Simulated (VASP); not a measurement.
# Settings for MoTe₂: equation of state

MoTe₂, P6_3/mmc (no. 194), 6 atoms in the cell. PBE with D3(BJ); PAW potentials Te, Mo_sv (PBE set). VASP 6.6.1.

Wanted: equilibrium volume within 0.05 %; bulk modulus within 0.4 %.

What the run is for: equation of state; Accuracy asked: tight.

Caution: the series after EDIFF ran at its loose choice, so their scatter is partly unfinished convergence.

The series start from Plane-wave cutoff (eV): 320; k-point mesh: 7 × 7 × 2; Volumes: 5 from 0.92 to 1.08; Precision mode (PREC): Accurate; Electronic threshold (eV): 1e-6; Aspherical gradient terms in the spheres (LASPH): yes; Start of each volume: each volume from scratch. Each series keeps the choices made before it, and each single choice may use up half of a tolerance. Times cover all steps of a run.

## Plane-wave cutoff (eV)

| Plane-wave cutoff (eV) | Equilibrium volume (Å³/atom) | Bulk modulus (GPa) |
|---|---|---|
| 200 | 24.84 | 98.56 |
| 240 | 24.89 | 101.3 |
| 280 | 24.86 | 101.5 |
| 320 | 24.86 | 101.6 |
| 370 | 24.85 | 101.8 |
| 430 | 24.84 | 101.7 |
| 510 | 24.84 | 101.8 |
| 640 (reference) | 24.84 | 101.8 |

Chosen: 430, the loosest value from which every tighter one stays within half of the tolerance.

## k-point mesh

| k-point mesh | Equilibrium volume (Å³/atom) | Bulk modulus (GPa) |
|---|---|---|
| 3 × 3 × 1 | 24.75 | 101.9 |
| 4 × 4 × 1 | 24.83 | 101.9 |
| 5 × 5 × 1 | 24.9 | 101.7 |
| 6 × 6 × 2 | 24.84 | 101.7 |
| 7 × 7 × 2 | 24.84 | 101.7 |
| 9 × 9 × 2 | 24.84 | 101.8 |
| 11 × 11 × 3 (reference) | 24.84 | 101.7 |

Chosen: 6 × 6 × 2.

## Volumes

| Volumes | Equilibrium volume (Å³/atom) | Bulk modulus (GPa) | Time (s) |
|---|---|---|---|
| 5 from 0.88 to 1.12 | 24.84 | 101.6 | 224 |
| 5 from 0.92 to 1.08 | 24.84 | 101.7 | 224 |
| 7 from 0.91 to 1.09 (reference) | 24.84 | 101.7 | 247 |

Chosen: 5 from 0.88 to 1.12.

## Precision mode (PREC)

| Precision mode (PREC) | Equilibrium volume (Å³/atom) | Bulk modulus (GPa) | Time (s) |
|---|---|---|---|
| SingleN | 24.85 | 102 | 113 |
| Normal | 24.84 | 101.6 | 137 |
| Accurate (reference) | 24.84 | 101.6 | 224 |

Chosen: Normal.

## Electronic threshold (eV)

| Electronic threshold (eV) | Equilibrium volume (Å³/atom) | Bulk modulus (GPa) | Time (s) |
|---|---|---|---|
| 0.001 | 24.84 | 101.6 | 81 |
| 0.0001 | 24.84 | 101.6 | 109 |
| 1e-5 | 24.84 | 101.6 | 105 |
| 1e-6 | 24.84 | 101.6 | 137 |
| 1e-7 (reference) | 24.84 | 101.6 | 127 |

Chosen: 0.001.

## Aspherical gradient terms in the spheres (LASPH)

| Aspherical gradient terms in the spheres (LASPH) | Equilibrium volume (Å³/atom) | Bulk modulus (GPa) | Time (s) |
|---|---|---|---|
| yes | 24.84 | 101.6 | 81 |
| no | 24.85 | 101.6 | 62 |

Chosen: yes; no other choice that stays within half of the tolerance saves 30 % of the time.

## Start of each volume

| Start of each volume | Equilibrium volume (Å³/atom) | Bulk modulus (GPa) | Time (s) |
|---|---|---|---|
| each volume from scratch | 24.84 | 101.6 | 81 |
| orbitals of the volume before (WAVECAR) | 24.84 | 101.6 | 89 |

Chosen: each volume from scratch.

## All choices together

| Input | Equilibrium volume (Å³/atom) | Bulk modulus (GPa) |
|---|---|---|
| the program's defaults (naive) | 24.95 | 100.7 |
| chosen settings | 24.84 | 101.6 |
| reference settings throughout | 24.84 | 101.7 |

The tolerance is met.

## The input

INCAR:
```
SYSTEM = Te2Mo
ALGO = Normal
EDIFF = 0.001
EFERMI = MIDGAP
ENCUT = 430
GGA = PE
GGA_COMPAT = .False.
ISIF = 2
ISMEAR = 0
IVDW = 12
KPAR = 2
LASPH = .True.
LCHARG = .False.
LREAL = .False.
LWAVE = .False.
NELM = 120
NSW = 0
PREC = Normal
SIGMA = 0.03
```

KPOINTS:
```
Automatic mesh
0
Gamma
  6 6 2
  0 0 0
```

POSCAR.step1:
```
Te2Mo
1.0
    3.3714346682      0.0000000000      0.0000000000
   -1.6857173341      2.9197480699      0.0000000000
    0.0000000000      0.0000000000     13.3906769029
Te Mo
4 2
Direct
    0.6666666667      0.3333333333      0.3790000000
    0.3333333333      0.6666666667      0.8790000000
    0.6666666667      0.3333333333      0.1210000000
    0.3333333333      0.6666666667      0.6210000000
    0.6666666667      0.3333333333      0.7500000000
    0.3333333333      0.6666666667      0.2500000000
```

POSCAR.step2:
```
Te2Mo
1.0
    3.4463798477      0.0000000000      0.0000000000
   -1.7231899238      2.9846524992      0.0000000000
    0.0000000000      0.0000000000     13.6883444487
Te Mo
4 2
Direct
    0.6666666667      0.3333333333      0.3790000000
    0.3333333333      0.6666666667      0.8790000000
    0.6666666667      0.3333333333      0.1210000000
    0.3333333333      0.6666666667      0.6210000000
    0.6666666667      0.3333333333      0.7500000000
    0.3333333333      0.6666666667      0.2500000000
```

POSCAR.step3:
```
Te2Mo
1.0
    3.5182000000      0.0000000000      0.0000000000
   -1.7591000000      3.0468505756      0.0000000000
    0.0000000000      0.0000000000     13.9736000000
Te Mo
4 2
Direct
    0.6666666667      0.3333333333      0.3790000000
    0.3333333333      0.6666666667      0.8790000000
    0.6666666667      0.3333333333      0.1210000000
    0.3333333333      0.6666666667      0.6210000000
    0.6666666667      0.3333333333      0.7500000000
    0.3333333333      0.6666666667      0.2500000000
```

POSCAR.step4:
```
Te2Mo
1.0
    3.5872018318      0.0000000000      0.0000000000
   -1.7936009159      3.1066079149      0.0000000000
    0.0000000000      0.0000000000     14.2476617354
Te Mo
4 2
Direct
    0.6666666667      0.3333333333      0.3790000000
    0.3333333333      0.6666666667      0.8790000000
    0.6666666667      0.3333333333      0.1210000000
    0.3333333333      0.6666666667      0.6210000000
    0.6666666667      0.3333333333      0.7500000000
    0.3333333333      0.6666666667      0.2500000000
```

POSCAR.step5:
```
Te2Mo
1.0
    3.6536465498      0.0000000000      0.0000000000
   -1.8268232749      3.1641507286      0.0000000000
    0.0000000000      0.0000000000     14.5115671163
Te Mo
4 2
Direct
    0.6666666667      0.3333333333      0.3790000000
    0.3333333333      0.6666666667      0.8790000000
    0.6666666667      0.3333333333      0.1210000000
    0.3333333333      0.6666666667      0.6210000000
    0.6666666667      0.3333333333      0.7500000000
    0.3333333333      0.6666666667      0.2500000000
```

Commands (each step's output is kept before the next begins):
```
cat potpaw_PBE.64/Te/POTCAR potpaw_PBE.64/Mo_sv/POTCAR > POTCAR
cp POSCAR.step1 POSCAR
mpirun -np 2 vasp_std > vasp.out
cp POSCAR.step2 POSCAR
mpirun -np 2 vasp_std > vasp.out
cp POSCAR.step3 POSCAR
mpirun -np 2 vasp_std > vasp.out
cp POSCAR.step4 POSCAR
mpirun -np 2 vasp_std > vasp.out
cp POSCAR.step5 POSCAR
mpirun -np 2 vasp_std > vasp.out
```

Limits: Every volume keeps the cell's shape and the atoms' fractional positions, so the modulus is that of a clamped cell, stiffer than the relaxed one, above all in layered crystals.

The chosen input took VASP 6.6.1 81 s on 2 cores (Intel Xeon Platinum 8259CL @ 2.50GHz (Skylake/Cascade Lake)), a shared host.

## An input that fails: cutoff far too low, on coarse grids (PREC = Low)

It runs to its end, but against the unchanged starting input it is off by 3.2 % in the equilibrium volume, 193 % in the bulk modulus.

Changes against the starting input:
```
(all steps)
- PREC = Accurate
- NELM = 120
- ENCUT = 320
+ PREC = Low
+ NELM = 80
+ ENCUT = 150
```
